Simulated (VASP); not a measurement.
# MnAs with PBE + D3(BJ) + U: from relaxation to properties, part 5 of 7

What structure and properties does PBE + D3(BJ) + U give MnAs, and how near are they to the measured ones? The start is a cell from a database of measured crystal structures.

VASP 6.6.1; PBE with D3(BJ), DFT+U (Mn d 3 eV), spin-polarised from a ferromagnetic start; plane waves and PAW (Mn_pv, As).

Still holding for the runs below: The magnetic state follows from one typed start and may not be the lowest. A U on the itinerant d states of such a compound is hard to justify; it moves the bands at the Fermi level and favours large moments.

So far, moment of the cell, from the last line of the log (μB): step 2 (relaxing cell and atoms (PBE + D3(BJ) + U)) 7.99; step 3 (second relaxation) 7.99. The relaxed cell has a = 3.762, c = 5.971 Å (conventional setting).

The database entry behind the starting cell differs from later determinations by our own check (0.1 to 0.3 % short, probably kX units), so it need not match the best structure at ambient conditions.

## Step 6: Density of states (PBE + D3(BJ) + U)

A density of states needs more k-points than a total energy; ISMEAR = -5 takes tetrahedra, and LORBIT projects the states on the PAW spheres. The mesh is finer than in the run before.

Input file INCAR:

```
SYSTEM = MnAs
PREC = Accurate
ENCUT = 400
EDIFF = 1E-06
NELM = 100
ISMEAR = -5
SIGMA = 0.05
LREAL = .FALSE.
ALGO = Normal
GGA = PE
IVDW = 12
NBANDS = 34
ISPIN = 2
MAGMOM = 4.131 4.131 -0.197 -0.197
LDAU = .TRUE.
LDAUTYPE = 2
LDAUL = 2 -1
LDAUU = 3 0
LDAUJ = 0 0
LDAUPRINT = 1
LASPH = .TRUE.
LMAXMIX = 4
LORBIT = 11
LWAVE = .FALSE.
LCHARG = .FALSE.
KPAR = 4
NEDOS = 2001
```

Input file POSCAR:

```
MnAs
1.0
    3.7619062128      0.0000000000      0.0000000000
   -1.8809531064      3.2579063469      0.0000000000
    0.0000000000      0.0000000000      5.9710216440
Mn As
2 2
Direct
    0.0000000000      0.0000000000      0.0000000000
    0.0000000000      0.0000000000      0.5000000000
    0.3333333333      0.6666666667      0.2500000000
    0.6666666667      0.3333333333      0.7500000000
```

Input file KPOINTS:

```
Automatic mesh
0
Gamma
9 9 5
0 0 0
```

The projector-augmented-wave data sets are Mn_pv and As (PBE family, release 64).

Started as:

```console
$ mpirun -np 4 vasp_std
```

The log of the run:

```text
[... set-up lines as in an earlier step ...]
 entering main loop
       N       E                     dE             d eps       ncg     rms          rms(c)
DAV:   1     0.304637860182E+03    0.30464E+03   -0.16477E+04  5288   0.920E+02
DAV:   2    -0.781509487307E+01   -0.31245E+03   -0.29472E+03  5096   0.295E+02
DAV:   3    -0.255621289437E+02   -0.17747E+02   -0.17422E+02  5818   0.795E+01
DAV:   4    -0.258270110057E+02   -0.26488E+00   -0.26488E+00  5388   0.964E+00
DAV:   5    -0.258304072178E+02   -0.33962E-02   -0.33980E-02  5614   0.115E+00    0.151E+01
DAV:   6    -0.255186655014E+02    0.31174E+00   -0.15292E+01  5376   0.427E+01    0.191E+01
DAV:   7    -0.248540052078E+02    0.66466E+00   -0.35106E+00  5358   0.197E+01    0.733E+00
DAV:   8    -0.249065702893E+02   -0.52565E-01   -0.22879E-01  5444   0.347E+00    0.411E+00
DAV:   9    -0.248871628035E+02    0.19407E-01   -0.56262E-02  5146   0.182E+00    0.131E+00
DAV:  10    -0.249055268724E+02   -0.18364E-01   -0.20768E-02  5234   0.133E+00    0.222E-01
DAV:  11    -0.249062432040E+02   -0.71633E-03   -0.17471E-03  5342   0.258E-01    0.122E-01
DAV:  12    -0.249062629510E+02   -0.19747E-04   -0.96821E-05  5384   0.783E-02    0.549E-02
DAV:  13    -0.249062398222E+02    0.23129E-04   -0.62709E-05  5342   0.476E-02    0.330E-02
DAV:  14    -0.249062386577E+02    0.11645E-05   -0.91331E-06  5344   0.228E-02    0.157E-02
DAV:  15    -0.249062358726E+02    0.27851E-05   -0.36538E-06  5002   0.150E-02    0.919E-03
DAV:  16    -0.249062376181E+02   -0.17455E-05   -0.16114E-06  3620   0.103E-02    0.149E-03
DAV:  17    -0.249062374776E+02    0.14046E-06   -0.74023E-08  2588   0.166E-03
   1 F= -.26279186E+02 E0= -.26279186E+02  d E =0.000000E+00  mag=     7.9752
 -----------------------------------------------------------------------------
|                                                                             |
|           W    W    AA    RRRRR   N    N  II  N    N   GGGG   !!!           |
|           W    W   A  A   R    R  NN   N  II  NN   N  G    G  !!!           |
|           W    W  A    A  R    R  N N  N  II  N N  N  G       !!!           |
|           W WW W  AAAAAA  RRRRR   N  N N  II  N  N N  G  GGG   !            |
|           WW  WW  A    A  R   R   N   NN  II  N   NN  G    G                |
|           W    W  A    A  R    R  N    N  II  N    N   GGGG   !!!           |
|                                                                             |
|     Tetrahedron method does not include variations of the Fermi             |
|     occupations, so forces and stress will be inaccurate. We suggest        |
|     using a different smearing scheme ISMEAR = 1 or 2 for metals in         |
|     relaxations.                                                            |
|                                                                             |
 -----------------------------------------------------------------------------
```

It took 40 s on 4 MPI ranks of Intel Xeon Platinum 8259CL at 2.50GHz (Skylake/Cascade Lake), shared host; peak memory 1 GiB; 2.6 min of CPU time.

Parts of OUTCAR (step 6):

```text
   k-points           NKPTS =     36   k-points in BZ     NKDIM =     36   number of bands    NBANDS=     34

   NELECT =      36.0000    total number of electrons

atom =   1  type =  1  l = 2

 onsite density matrix

spin component  1

  0.9052  0.0000  0.0000  0.0210 -0.0000
  0.0000  0.8855 -0.0000 -0.0000  0.0210
  0.0000 -0.0000  0.9192  0.0000 -0.0000
  0.0210 -0.0000  0.0000  0.8855 -0.0000
 -0.0000  0.0210 -0.0000 -0.0000  0.9052

spin component  2

  0.0757 -0.0000 -0.0000 -0.0639  0.0000
 -0.0000  0.1194  0.0000  0.0000 -0.0639
 -0.0000  0.0000  0.0539 -0.0000 -0.0000
 -0.0639  0.0000 -0.0000  0.1194  0.0000
  0.0000 -0.0639 -0.0000  0.0000  0.0757

 occupancies and eigenvectors

  o =  0.0301  v =  0.0000  0.0000  0.0000  0.0000  0.0000  0.0001 -0.5814 -0.0000  0.0001 -0.8136      0.0000  0.0000  0.0000  0.0000  0.0000  0.0000  0.0000  0.0000  0.0000  0.0000
  o =  0.0301  v =  0.0000  0.0000  0.0000  0.0000  0.0000  0.8136  0.0001  0.0000  0.5814  0.0001      0.0000  0.0000  0.0000  0.0000  0.0000  0.0000  0.0000  0.0000  0.0000  0.0000
  o =  0.0539  v =  0.0000  0.0000  0.0000  0.0000  0.0000 -0.0000 -0.0000  1.0000 -0.0000 -0.0000      0.0000  0.0000  0.0000  0.0000  0.0000  0.0000  0.0000  0.0000  0.0000  0.0000
  o =  0.1651  v =  0.0000  0.0000  0.0000  0.0000  0.0000  0.0000  0.8136  0.0000 -0.0000 -0.5814      0.0000  0.0000  0.0000  0.0000  0.0000  0.0000  0.0000  0.0000  0.0000  0.0000
  o =  0.1651  v =  0.0000  0.0000  0.0000  0.0000  0.0000 -0.5814  0.0000  0.0000  0.8136 -0.0000      0.0000  0.0000  0.0000  0.0000  0.0000  0.0000  0.0000  0.0000  0.0000  0.0000
  o =  0.8721  v =  0.0000  0.8439 -0.0000 -0.0000 -0.5364  0.0000  0.0000  0.0000  0.0000  0.0000      0.0000  0.0000  0.0000  0.0000  0.0000  0.0000  0.0000  0.0000  0.0000  0.0000
  o =  0.8721  v =  0.5364 -0.0000  0.0000 -0.8439  0.0000  0.0000  0.0000  0.0000  0.0000  0.0000      0.0000  0.0000  0.0000  0.0000  0.0000  0.0000  0.0000  0.0000  0.0000  0.0000
  o =  0.9186  v =  0.0000 -0.5364 -0.0000  0.0000 -0.8439  0.0000  0.0000  0.0000  0.0000  0.0000      0.0000  0.0000  0.0000  0.0000  0.0000  0.0000  0.0000  0.0000  0.0000  0.0000
  o =  0.9186  v =  0.8439  0.0000  0.0000  0.5364  0.0000  0.0000  0.0000  0.0000  0.0000  0.0000      0.0000  0.0000  0.0000  0.0000  0.0000  0.0000  0.0000  0.0000  0.0000  0.0000
  o =  0.9192  v = -0.0000  0.0000 -1.0000 -0.0000  0.0000  0.0000  0.0000  0.0000  0.0000  0.0000      0.0000  0.0000  0.0000  0.0000  0.0000  0.0000  0.0000  0.0000  0.0000  0.0000

atom =   2  type =  1  l = 2

 onsite density matrix

spin component  1

  0.9052  0.0000  0.0000 -0.0210 -0.0000
  0.0000  0.8855  0.0000 -0.0000 -0.0210
  0.0000  0.0000  0.9192  0.0000 -0.0000
 -0.0210 -0.0000  0.0000  0.8855 -0.0000
 -0.0000 -0.0210 -0.0000 -0.0000  0.9052

spin component  2

  0.0757 -0.0000 -0.0000  0.0639  0.0000
 -0.0000  0.1194 -0.0000  0.0000  0.0639
 -0.0000 -0.0000  0.0539  0.0000 -0.0000
  0.0639  0.0000  0.0000  0.1194 -0.0000
  0.0000  0.0639 -0.0000 -0.0000  0.0757

 occupancies and eigenvectors

  o =  0.0301  v =  0.0000  0.0000  0.0000  0.0000  0.0000  0.0001  0.5814 -0.0000 -0.0001 -0.8136      0.0000  0.0000  0.0000  0.0000  0.0000  0.0000  0.0000  0.0000  0.0000  0.0000
  o =  0.0301  v =  0.0000  0.0000  0.0000  0.0000  0.0000  0.8136 -0.0001  0.0000 -0.5814  0.0001      0.0000  0.0000  0.0000  0.0000  0.0000  0.0000  0.0000  0.0000  0.0000  0.0000
  o =  0.0539  v =  0.0000  0.0000  0.0000  0.0000  0.0000 -0.0000  0.0000  1.0000  0.0000 -0.0000      0.0000  0.0000  0.0000  0.0000  0.0000  0.0000  0.0000  0.0000  0.0000  0.0000
  o =  0.1651  v =  0.0000  0.0000  0.0000  0.0000  0.0000  0.0000 -0.8136  0.0000  0.0000 -0.5814      0.0000  0.0000  0.0000  0.0000  0.0000  0.0000  0.0000  0.0000  0.0000  0.0000
  o =  0.1651  v =  0.0000  0.0000  0.0000  0.0000  0.0000 -0.5814 -0.0000  0.0000 -0.8136 -0.0000      0.0000  0.0000  0.0000  0.0000  0.0000  0.0000  0.0000  0.0000  0.0000  0.0000
  o =  0.8721  v =  0.0000 -0.8439 -0.0000  0.0000 -0.5364  0.0000  0.0000  0.0000  0.0000  0.0000      0.0000  0.0000  0.0000  0.0000  0.0000  0.0000  0.0000  0.0000  0.0000  0.0000
  o =  0.8721  v =  0.5364  0.0000  0.0000  0.8439  0.0000  0.0000  0.0000  0.0000  0.0000  0.0000      0.0000  0.0000  0.0000  0.0000  0.0000  0.0000  0.0000  0.0000  0.0000  0.0000
  o =  0.9186  v =  0.0000  0.5364 -0.0000 -0.0000 -0.8439  0.0000  0.0000  0.0000  0.0000  0.0000      0.0000  0.0000  0.0000  0.0000  0.0000  0.0000  0.0000  0.0000  0.0000  0.0000
  o =  0.9186  v =  0.8439 -0.0000 -0.0000 -0.5364  0.0000  0.0000  0.0000  0.0000  0.0000  0.0000      0.0000  0.0000  0.0000  0.0000  0.0000  0.0000  0.0000  0.0000  0.0000  0.0000
  o =  0.9192  v = -0.0000 -0.0000 -1.0000  0.0000  0.0000  0.0000  0.0000  0.0000  0.0000  0.0000      0.0000  0.0000  0.0000  0.0000  0.0000  0.0000  0.0000  0.0000  0.0000  0.0000

 E-fermi :   6.3531

 spin component 1
 k-point     1 :       0.0000    0.0000    0.0000
  band No.  band energies     occupation
    ...
     15       1.8272      1.00000
     16       1.8272      1.00000
     17       2.4081      1.00000
     18       2.4081      1.00000
     19       3.4976      1.00000
     20       6.8484      0.36785
     21       6.8484      0.00000
     22       7.3910      0.00000
     23       8.2960      0.00000
     24       8.2960      0.00000
    ...

 k-point     2 :       0.1111   -0.0000    0.0000
  band No.  band energies     occupation
    ...
     16       1.8678      1.00000
     17       2.3610      1.00000
     18       2.4043      1.00000
     19       3.4883      1.00000
     20       5.7351      1.01539
     21       6.4792      0.41521
     22       7.3537     -0.04183
     23       7.5045      0.00000
     24       8.3465      0.00000
     25      10.7916      0.00000
    ...

 Edisp (eV)   -1.37295

  Total       0.09152     0.09152    -0.33988    -0.00000     0.00000     0.00000
  in kB       2.00372     2.00372    -7.44113    -0.00000     0.00000     0.00000
  external pressure =       -1.14 kB  Pullay stress =        0.00 kB

 POSITION                                       TOTAL-FORCE (eV/Angst)
 -----------------------------------------------------------------------------------
      0.00000      0.00000      0.00000         0.000000      0.000000     -0.000000
      0.00000      0.00000      2.98551        -0.000000      0.000000     -0.000000
     -0.00000      2.17194      1.49276        -0.000000     -0.000000      0.000000
      1.88095      1.08597      4.47827         0.000000      0.000000      0.000000
 -----------------------------------------------------------------------------------
    total drift:                               -0.000000      0.000000     -0.000000

  FREE ENERGIE OF THE ION-ELECTRON SYSTEM (eV)
  ---------------------------------------------------
  free  energy   TOTEN  =       -26.2791861372 eV

  energy  without entropy=      -26.2791861372  energy(sigma->0) =      -26.27918614

 magnetization (x)
# of ion       s       p       d       tot
------------------------------------------
    1        0.047   0.033   4.048   4.129
    2        0.047   0.033   4.048   4.129
    3        0.020  -0.229   0.009  -0.200
    4        0.020  -0.229   0.009  -0.200
--------------------------------------------------
tot          0.134  -0.392   8.115   7.857

[... 7 parts as in an earlier step ...]

[... 14 further parts left out ...]
```

With tetrahedra the forces and stress of a metal are not exact derivatives of the energy.

This step gave:

| Property | Result |
| --- | --- |
| SCF cycles | 17 |
| irreducible k-points | 36 |
| free energy (TOTEN) | -26.28 eV |
| Fermi energy | 6.353 eV |
| pressure | -0.1145 GPa |
| moment of the cell, from the last line of the log | 7.975 μB |
| DOS at the Fermi level | 0.9816 states/eV/cell |

The density of states has structure finer than the step of the table below, so its rows give means over 0.5 eV, whole bins alone (the curve runs from -12.0 to 4.73 eV). Peaks (eV: height): total down 1.72: 5.91, 2.01: 6.71, 2.15: 6.92, 2.58: 8.51; total up -5.20: 7.72, -5.02: 8.52, -4.70: 7.84, -4.20: 9.04; Mn d up -5.20: 5.76, -5.02: 6.51, -4.70: 6.04, -4.20: 8.14; Mn d down 1.72: 4.54, 2.01: 5.27, 2.15: 5.70, 2.58: 7.15; As p up -5.20: 0.423, -5.02: 0.446, 0.36: 0.486, 0.97: 0.557.

States under -12.0 eV and over 4.7 eV are left out. The density of states by energy, zero at the Fermi level; means over each step; 7 of 8 lines; values in states/eV/cell:

| energy (eV) | total down | total up | Mn d up | Mn d down | As p up | As p down | As s up |
| --- | --- | --- | --- | --- | --- | --- | --- |
| -11.5 | 0.720 | 0.593 | 0.00772 | 0.00428 | 0.00340 | 0.00364 | 0.305 |
| -11.0 | 1.65 | 1.41 | 0.0441 | 0.0234 | 0.00458 | 0.00419 | 0.783 |
| -10.5 | 0.940 | 1.50 | 0.0932 | 0.0258 | 0.00132 | 8.9e-4 | 0.869 |
| -10.0 | 0 | 0 | 0 | 0 | 0 | 0 | 0 |
| -9.5 | 0 | 0 | 0 | 0 | 0 | 0 | 0 |
| -9.0 | 0 | 0 | 0 | 0 | 0 | 0 | 0 |
| -8.5 | 0 | 0 | 0 | 0 | 0 | 0 | 0 |
| -8.0 | 0 | 0 | 0 | 0 | 0 | 0 | 0 |
| -7.5 | 0 | 0 | 0 | 0 | 0 | 0 | 0 |
| -7.0 | 0 | 0 | 0 | 0 | 0 | 0 | 0 |
| -6.5 | 0 | 0.369 | 0.115 | 0 | 0.0528 | 0 | 0.00366 |
| -6.0 | 0.00113 | 1.53 | 0.544 | 3.4e-5 | 0.221 | 2.6e-4 | 0.0150 |
| -5.5 | 0.545 | 2.63 | 1.49 | 0.0204 | 0.266 | 0.133 | 0.0138 |
| -5.0 | 1.30 | 5.26 | 3.93 | 0.0514 | 0.312 | 0.330 | 0.00571 |
| -4.5 | 1.02 | 6.24 | 5.15 | 0.0535 | 0.200 | 0.270 | 0.0159 |
| -4.0 | 0.792 | 4.37 | 3.80 | 0.0505 | 0.0939 | 0.216 | 0.0109 |
| -3.5 | 0.898 | 1.34 | 0.781 | 0.0638 | 0.134 | 0.259 | 0.0253 |
| -3.0 | 1.21 | 1.30 | 0.684 | 0.112 | 0.162 | 0.362 | 0.0362 |
| -2.5 | 2.08 | 1.29 | 0.518 | 0.346 | 0.215 | 0.639 | 0.0490 |
| -2.0 | 2.71 | 0.788 | 0.263 | 0.631 | 0.153 | 0.857 | 0.0376 |
| -1.5 | 0.988 | 0.971 | 0.252 | 0.237 | 0.228 | 0.308 | 0.0507 |
| -1.0 | 0.391 | 0.969 | 0.236 | 0.101 | 0.248 | 0.121 | 0.0375 |
| -0.5 | 0.136 | 0.842 | 0.180 | 0.0347 | 0.239 | 0.0440 | 0.0277 |
| 0.0 | 0.195 | 1.02 | 0.219 | 0.104 | 0.301 | 0.0129 | 0.0251 |
| 0.5 | 0.945 | 1.11 | 0.217 | 0.596 | 0.364 | 0.0271 | 0.0228 |
| 1.0 | 1.67 | 1.31 | 0.251 | 1.17 | 0.476 | 0.0239 | 0.0180 |
| 1.5 | 3.02 | 0.813 | 0.163 | 2.29 | 0.324 | 0.0498 | 0.00523 |
| 2.0 | 4.60 | 0.146 | 0.0290 | 3.64 | 0.0605 | 0.0866 | 4.4e-4 |
| 2.5 | 3.88 | 0.0532 | 0.00240 | 3.11 | 0.00281 | 0.129 | 1.0e-4 |
| 3.0 | 2.66 | 0.216 | 0.00828 | 1.99 | 0.0163 | 0.161 | 0.00899 |
| 3.5 | 2.55 | 0.528 | 0.0246 | 1.66 | 0.0501 | 0.277 | 0.0230 |
| 4.0 | 0.917 | 0.600 | 0.0281 | 0.534 | 0.0503 | 0.144 | 0.0276 |

The finer mesh and the other smearing move the Fermi level by +0.09 eV from the 6×6×4 run, one measure of the sampling error in the zero of the bands above. Of the states within 0.3 eV of the Fermi level, the largest shares in the PAW spheres are Mn d 27 % and As p 26 %. The rest lies in smaller channels or between the spheres.

(Continued in part 6 of 7.)

[Lines on the potential files, build, host, timing and source positions are cut from VASP's logs without a mark.]

[Logs are printed without paths, hosts, clocks, repeated set-up lines and the standing remarks that a program may print on its own settings, such as how far it seeks lower states.]

[Hosts, paths, dates, database ids (printed as entryN), source tags and the programs' standing remarks are cut or masked in the printed files.]

[A measured line is paired with the nearest computed mode of its activity, which favours agreement.]

[In band tables of VASP the shares of atoms and orbitals are scaled to a sum of 1 inside the atoms' spheres.]
